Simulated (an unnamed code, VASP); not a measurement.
# Sr3V2O8: VASP beside the unnamed code, part 2 of 2

One calculation is typed for both programs; each brings its own data sets. How far apart do they land? The cell is taken from a series of runs on this material, whose earlier steps may have relaxed, scaled, displaced or heated it; both programs get it as it stands.

VASP 6.6.1 and the unnamed code.

So far: Starting point; VASP: relaxation of cell and atoms, BLYP with D3(BJ).

**3. The unnamed code: relaxation of cell and atoms, BLYP with D3(BJ)**

Level of this step: the unnamed code beside VASP: Kohn-Sham DFT, plane waves, BLYP with D3(BJ) (unnamed code).

The unnamed code runs on its default PAW (the set named soft_2) files.

The same cell, functional (in two slightly different forms), mesh and smearing now go to the unnamed code, which takes its cutoff from its data sets.

input.yaml

```yaml
crystal:
  lattice:
    - [2.8107, 1.6227584016, 6.6999]
    - [-2.8107, 1.6227584016, 6.6999]
    - [0.0, -3.2455168032, 6.6999]
  atoms:
    - { symbol: Sr, position: [0.0, 0.0, 0.0] }
    - { symbol: Sr, position: [0.7975, 0.7975, 0.7975] }
    - { symbol: Sr, position: [0.2025, 0.2025, 0.2025] }
    - { symbol: V, position: [0.5945, 0.5945, 0.5945] }
    - { symbol: V, position: [0.4055, 0.4055, 0.4055] }
    - { symbol: O, position: [0.6749, 0.6749, 0.6749] }
    - { symbol: O, position: [0.3251, 0.3251, 0.3251] }
    - { symbol: O, position: [0.7274, 0.2451, 0.7274] }
    - { symbol: O, position: [0.7274, 0.7274, 0.2451] }
    - { symbol: O, position: [0.2451, 0.7274, 0.7274] }
    - { symbol: O, position: [0.2726, 0.7549, 0.2726] }
    - { symbol: O, position: [0.7549, 0.2726, 0.2726] }
    - { symbol: O, position: [0.2726, 0.2726, 0.7549] }
kpoints:
  mp_grid: { grid: [6, 6, 6] }
hamiltonian:
  xc: blyp
  dispersion: d3bj
scf:
  occupations: { method: gaussian, width: 0.02 }
output:
  forces: true
  stress: true
  eigenvalues: true
relax:
  adjacent_minimum: "off"
  f_tol: 0.005
  max_steps: 60
  cell: { stress_tol: 0.03 }
```

Command:

```sh
$ dft run input.yaml --threads 8 --pin off --max-ram 16384MiB --backend cpu --events-out ev --progress --plain --runs-dir out
```

Numbers of over 12 decimals in the logs are rounded to 6 here.

The log of the run:

```text
Engine: dft, aarch64-unknown-linux-gnu
Pseudopotentials: kind: paw
Pseudopotential: Sr, paw, valence charge 10, recommended cutoff 420 eV (normal), Sr.paw
Pseudopotential: V, paw, valence charge 13, recommended cutoff 420 eV (normal), V.paw
Pseudopotential: O, paw, valence charge 6, recommended cutoff 420 eV (normal), O.paw
Functional definition: BLYP
  parameter beta = 0.0042
  parameter a = 0.04918
  parameter b = 0.132
  parameter c = 0.2533
  parameter d = 0.349
  exchange = b88_x(beta = beta)
  correlation = lyp_c(a = a, b = b, c = c, d = d)
Crystal: 13 atoms, lattice volume = 183.353 Å³
Basis set: ecut = 420 eV, 3611 PW (Γ), exchange–correlation on 100×100×100 points (8 copies of the dense FFT grid, shifted against one another)
Bands: 65, of which v1, the nominal top of the filled ones, is band 52 counted from 1 (51 counted from 0)
Symmetry: 12 space group operations
Space group: R-3m (ITA 166), of the structure as read, at distance tolerance 5.7e-5 Å
k-points: 32 of 216
Non-local potential: Sr, projectors of the file, l = 0: 3, l = 1: 2, l = 2: 2
Non-local potential: V, projectors of the file, l = 0: 3, l = 1: 2, l = 2: 3, l = 3: 1
Non-local potential: O, projectors of the file, l = 0: 2, l = 1: 2, l = 2: 1
PAW form: soft (Blöchl's): semilocal exchange-correlation on the pseudo side does not see the compensation charge
PAW frozen core: Sr, regenerated for the run's functional, and the local potential with it (the file was generated under x = pbe(κ = 0.804, μ = 0.219515), c = pbe(β = 0.066725))
PAW frozen core: V, regenerated for the run's functional, and the local potential with it (the file was generated under x = pbe(κ = 0.804, μ = 0.219515), c = pbe(β = 0.066725))
PAW frozen core: O, regenerated for the run's functional, and the local potential with it (the file was generated under x = pbe(κ = 0.804, μ = 0.219515), c = pbe(β = 0.066725))
PAW one-centre angular grid: Sr, 110 points (default); XC on 64 Gauss nodes
PAW one-centre angular grid: V, 590 points (default); XC on 64 Gauss nodes
PAW one-centre angular grid: O, 110 points (default); XC on 64 Gauss nodes
Initial density: superposition of atomic densities (neutral atoms: chi_scale 0, normalization atom), corrected by the library's trained network
Initial wavefunctions: pseudopotential atomic-orbital guess
Functional: x = b88, c = lyp
SCF iter   1: F=—  HF=-21087.307182 eV  |F-HF|=—  |Δ(HF+E_count)|=         —  Δρ=1.63e-2  dr2=3.34e-1  ethr=1.77e-3  ⟨swp⟩=8.7  Hψ=9671  notcnv=0  defer=9
preconditioner: auto → Resta (q_TF=auto, 2.482 Å⁻¹)  ε∞=4.5  [insulator: Δε(μ)=4.333 eV  Ē_g=13.286 eV  σ=0.020 eV  W_gap=1.00  n_scr=46 (ndim 8)  ℏωp=24.8 eV  f_vac=0.000  D(μ)=0.00/eV (n_scr^D=0)  ε∞_Penn≈4.5]
SCF iter   2: F=—  HF=-21087.227760 eV  |F-HF|=—  |Δ(HF+E_count)|=   7.94e-2  Δρ=3.21e-3  dr2=2.06e-2  ethr=3.21e-4  ⟨swp⟩=2.8  Hψ=3349  notcnv=0  defer=287
SCF iter   3: F=—  HF=-21087.225466 eV  |F-HF|=—  |Δ(HF+E_count)|=   2.29e-3  Δρ=1.09e-3  dr2=3.18e-3  ethr=1.98e-5  ⟨swp⟩=2.0  Hψ=2690  notcnv=0  defer=287
SCF iter   4: F=—  HF=-21087.225194 eV  |F-HF|=—  |Δ(HF+E_count)|=   2.71e-4  Δρ=1.48e-4  dr2=6.19e-5  ethr=3.05e-6  ⟨swp⟩=2.3  Hψ=2582  notcnv=0  defer=287
SCF iter   5: F=—  HF=-21087.225632 eV  |F-HF|=—  |Δ(HF+E_count)|=   4.37e-4  Δρ=3.46e-5  dr2=2.21e-6  ethr=5.95e-8  ⟨swp⟩=2.5  Hψ=3388  notcnv=0  defer=287
SCF iter   6: F=—  HF=-21087.225632 eV  |F-HF|=—  |Δ(HF+E_count)|=   2.26e-7  Δρ=9.19e-6  dr2=1.94e-7  ethr=2.13e-9  ⟨swp⟩=2.0  Hψ=3157  notcnv=0  defer=287
SCF iter   7: F=-21087.225632 eV  HF=-21087.225632 eV  |F-HF|=4.34e-9  |Δ(HF+E_count)|=   1.37e-9  Δρ=2.09e-6  dr2=1.17e-8  ethr=9.62e-11  ⟨swp⟩=12.7  Hψ=10427  notcnv=0
SCF 1 converged in 7 iterations: F = -21087.225632 eV  dr2 = 1.17e-8
  greatest PAW one-centre occupation: 1.000 electrons in one spin orbital (limit 2), on the V atom at site 4 (counted from 0), in its partial waves of l = 0
relax step   1: F+E_penalty+E_count = -21087.22563210 eV  Δ(F+E_penalty+E_count) = +0.000e0 eV  max|allowed force component| = 4.335e0 eV/Å  Δτ_max = 0.0000 Å  P = +9.764 GPa  Ω = 183.353 Å³  (7 SCF iters, dr2 threshold 1.00e-7 eV, accepted)
Crystal: 13 atoms, lattice volume = 167.190 Å³
Basis set: ecut = 420 eV, 3239 PW (Γ), exchange–correlation on 100×100×100 points (8 copies of the dense FFT grid, shifted against one another)
Initial density: handed on by an earlier stage of this run
Initial wavefunctions: those handed on with the density
iter 1 solved again at ethr=2.66e-4 eV; its pass at ethr=3.10e-3 eV (dr2=2.77e-1 eV) is discarded
SCF iter   1: F=—  HF=-21087.693185 eV  |F-HF|=—  |Δ(HF+E_count)|=         —  Δρ=1.29e-2  dr2=2.79e-1  ethr=2.66e-4  ⟨swp⟩=2.7  Hψ=10449  notcnv=0
[...]
preconditioner: auto → Resta (q_TF=auto, 2.482 Å⁻¹)  ε∞=4.9  [insulator: Δε(μ)=3.603 eV  Ē_g=12.565 eV  σ=0.020 eV  W_gap=1.00  n_scr=46 (ndim 8)  ℏωp=24.8 eV  f_vac=0.000  D(μ)=0.00/eV (n_scr^D=0)  ε∞_Penn≈4.9]
SCF iter   2: F=—  HF=-21088.161027 eV  |F-HF|=—  |Δ(HF+E_count)|=   4.18e-5  Δρ=1.92e-5  dr2=5.21e-8  ethr=1.42e-10  ⟨swp⟩=4.0  Hψ=6412  notcnv=0
[...]
SCF iter   4: F=—  HF=-21088.161045 eV  |F-HF|=—  |Δ(HF+E_count)|=   5.51e-6  Δρ=4.60e-7  dr2=1.37e-10  ethr=9.62e-12  ⟨swp⟩=2.0  Hψ=3391  notcnv=0
iter 5 did not close the SCF: its close was put off for the readings that it lacked (scf_convergence_deferred on its scf_iter line)
SCF iter   5: F=-21088.161045 eV  HF=-21088.161045 eV  |F-HF|=7.28e-12  |Δ(HF+E_count)|=   3.93e-9  Δρ=1.45e-7  dr2=2.14e-11  ethr=1.00e-12  ⟨swp⟩=1.0  Hψ=2080  notcnv=0
iter 6 did not close the SCF: its close was put off for the readings that it lacked (scf_convergence_deferred on its scf_iter line)
SCF iter   6: F=-21088.161045 eV  HF=-21088.161045 eV  |F-HF|=0.00e0  |Δ(HF+E_count)|=  7.28e-12  Δρ=4.62e-8  dr2=2.24e-12  ethr=1.00e-12  ⟨swp⟩=1.0  Hψ=2080  notcnv=0
iter 7 did not close the SCF: its close was put off for the readings that it lacked (scf_convergence_deferred on its scf_iter line)
SCF iter   7: F=-21088.161045 eV  HF=-21088.161045 eV  |F-HF|=3.64e-12  |Δ(HF+E_count)|=  3.64e-12  Δρ=1.28e-8  dr2=2.12e-13  ethr=1.00e-12  ⟨swp⟩=1.0  Hψ=2080  notcnv=0
iter 8 did not close the SCF: its close was put off for the readings that it lacked (scf_convergence_deferred on its scf_iter line)
SCF iter   8: F=-21088.161045 eV  HF=-21088.161045 eV  |F-HF|=3.64e-12  |Δ(HF+E_count)|=    0.00e0  Δρ=3.38e-9  dr2=1.58e-14  ethr=1.00e-12  ⟨swp⟩=1.0  Hψ=2080  notcnv=0
SCF iter   9: F=-21088.161045 eV  HF=-21088.161045 eV  |F-HF|=0.00e0  |Δ(HF+E_count)|=  3.64e-12  Δρ=9.72e-10  dr2=1.49e-15  ethr=1.00e-12  ⟨swp⟩=1.1  Hψ=4293  notcnv=0
SCF 8 converged in 9 iterations: F = -21088.161045 eV  dr2 = 1.49e-15
relax step   8: F+E_penalty+E_count = -21088.16104489 eV  Δ(F+E_penalty+E_count) = +2.284e-4 eV  max|allowed force component| = 2.892e-4 eV/Å  Δτ_max = 0.0000 Å  P = +0.006 GPa  Ω = 183.303 Å³  stress off target by 2.94e-2 GPa  SCF on the basis re-selected at this cell (its energy is not comparable with the rows above)  (9 SCF iters)
basis re-selected at this cell: Δ(F+E_penalty+E_count) = +2.284e-4 eV, ΔP = +0.004 GPa vs the last step (what re-selecting the basis moved, of the pressure what is left beyond the Pulay correction that the steps carried, after the strain that the cell walked since its last selection, with what the two solves' SCF thresholds leave and, on support functions, any second-order correction that the steps lacked; it is no m [...]
SCF converged after 9 iterations
Free energy (F): -21088.161045 eV
Harris-Foulkes:  -21088.161045 eV  (|F-HF|=0.00e0)
Internal energy: -21088.161045 eV  (E = F + TS)
E sigma→0 (E₀):  -21088.161045 eV
Fermi energy:    8.886124 eV
--- Per-component energies (eV) ---
  E_band       = -747.842606
  E_kinetic    = 2816.856180
  E_local      = -7701.148115  (includes V_loc(G=0)·N_el)
  E_nonlocal   = 898.004532
  E_hartree    = 2795.744114
  E_xc         = -1362.578542
  E_vxc        = -1553.586486  (∫ρ·V_xc dr)
  E_paw        = -11651.648141  (= ΣΔE_a)
  E_vpaw       = -799.477345  (= ΣTr[D̂ρ^β])
  E_aug_tail   = 0.020398  (compensation charges beyond the density's cutoff)
  E_ewald      = -6877.469278
  E_disp       = -6.220583  (pairwise vdW)
  E_core_change = 0.278389  (= ΣΔE_core)
  E_smearing   = -0.000000  (= −TS)
  E_closure    = -0.000000  (closes the sum)
  Σ components = -21088.161045   (vs F -21088.161045, Δ=0.00e0)
--- Forces (eV/Å), atoms counted from 1 ---
  atom   1  Sr    -0.00000000     0.00000000    -0.00000000
  atom   2  Sr     0.00000000     0.00000000    -0.00011210
  atom   3  Sr    -0.00000000    -0.00000000     0.00011210
  atom   4  V     -0.00000000     0.00000000     0.00028920
  atom   5  V     -0.00000000    -0.00000000    -0.00028920
  atom   6  O     -0.00000000    -0.00000000    -0.00023200
  atom   7  O      0.00000000     0.00000000     0.00023200
  atom   8  O      0.00004487    -0.00002590     0.00007618
  atom   9  O      0.00000000     0.00005181     0.00007618
  atom  10  O     -0.00004487    -0.00002590     0.00007618
  atom  11  O     -0.00004487     0.00002590    -0.00007618
  atom  12  O      0.00004487     0.00002590    -0.00007618
  atom  13  O     -0.00000000    -0.00005181    -0.00007618
  max |Σ_I F_I| component: 2.02e-17 eV/Å
--- Stress (GPa, compression-positive) ---
       -0.006160       0.000000      -0.000000
        0.000000      -0.006160       0.000000
       -0.000000       0.000000       0.029446
  P = ⅓ Tr σ = 0.0057 GPa (0.057 kbar)
--- Band table (eV; the first three rows and the last of 32) ---
  k-point 0: bands = [... 48 lower, 6.7512, 6.7512, 6.8267, 7.0848, 10.9541, 10.9541, 10.9580, 10.9580, ... 9 higher]
  k-point 1: bands = [... 48 lower, 6.6811, 6.7290, 6.7835, 6.9716, 10.8962, 10.9787, 11.0067, 11.0494, ... 9 higher]
  k-point 2: bands = [... 48 lower, 6.6662, 6.7221, 6.7751, 6.8444, 10.7601, 11.0487, 11.1089, 11.2120, ... 9 higher]
  k-point 31: bands = [... 48 lower, 6.8389, 7.0723, 7.0747, 7.0747, 10.9011, 10.9011, 10.9878, 10.9878, ... 9 higher]
--- Relaxed structure (7 steps of the walk, 7 accepted, 1 SCFs on fresh bases) ---
  F+E_penalty+E_count = -21088.16104489 eV   max|allowed force component| = 2.892e-4 eV/Å   (the final SCF, on the basis selected at the relaxed cell)
  cell:  # Å, volume = 183.3030 Å³
    - [2.808678, 1.621591, 6.707725]
    - [-2.808678, 1.621591, 6.707725]
    - [0, -3.243182, 6.707725]
  atoms:
    - { symbol: Sr, position: [-3.5355519741649003e-19, 0, -9.859571468601341e-19] }
    - { symbol: Sr, position: [0.798198, 0.798198, 0.798198] }
    - { symbol: Sr, position: [0.201802, 0.201802, 0.201802] }
    - { symbol: V, position: [0.594235, 0.594235, 0.594235] }
    - { symbol: V, position: [0.405765, 0.405765, 0.405765] }
    - { symbol: O, position: [0.678942, 0.678942, 0.678942] }
    - { symbol: O, position: [0.321058, 0.321058, 0.321058] }
    - { symbol: O, position: [0.731989, 0.231579, 0.731989] }
    - { symbol: O, position: [0.731989, 0.731989, 0.231579] }
    - { symbol: O, position: [0.231579, 0.731989, 0.731989] }
    - { symbol: O, position: [0.268011, 0.768421, 0.268011] }
    - { symbol: O, position: [0.768421, 0.268011, 0.268011] }
    - { symbol: O, position: [0.268011, 0.268011, 0.768421] }
```

The job ended after 22 s (8 threads of Arm Neoverse V2, shared host; peak memory 1.1 GiB).

**4. Comparison**

Known differences besides the potentials themselves: the cutoff is 420 eV in the unnamed code and 600 eV in VASP; the unnamed code makes its cores anew for this functional, VASP keeps those of its PBE data sets; VASP's log shows a relativistic correction to its local exchange, the unnamed code's none; the unnamed code adds a Pulay correction to the stress that steers its cell, VASP none. Total energies have different zeros and are not compared.

Both answers:

| quantity | unnamed code | VASP | difference |
| --- | --- | --- | --- |
| volume (Å³) | 183.30 | 184.25 | -0.51 % |
| edge a after relaxation, in the typed setting (Å) | 7.451 | 7.470 | -0.27 % |

**5. Outcome**

```json
{"difference in volume (relaxation of cell and atoms, BLYP with D3(BJ))": "-0.51 %"}
```

The difference in volume is -0.51 % (relaxation of cell and atoms, BLYP with D3(BJ)), within the 1.2 % picked in this series as the mark of a large difference, as far as the stopping tolerances let one tell. Such differences can come from data sets, numerical settings and the points named under the comparisons, not from the functional's error against experiment.

[Lines on the potential files, build, host, timing and source positions are cut from VASP's logs without a mark.]

[Logs are printed without paths, hosts, clocks, repeated set-up lines and the standing remarks that a program may print on its own settings, such as how far it seeks lower states.]

[Hosts, paths, dates, database ids (printed as entryN), source tags and the programs' standing remarks are cut or masked in the printed files.]

[VASP runs that did not converge can be left out without a line of their own.]
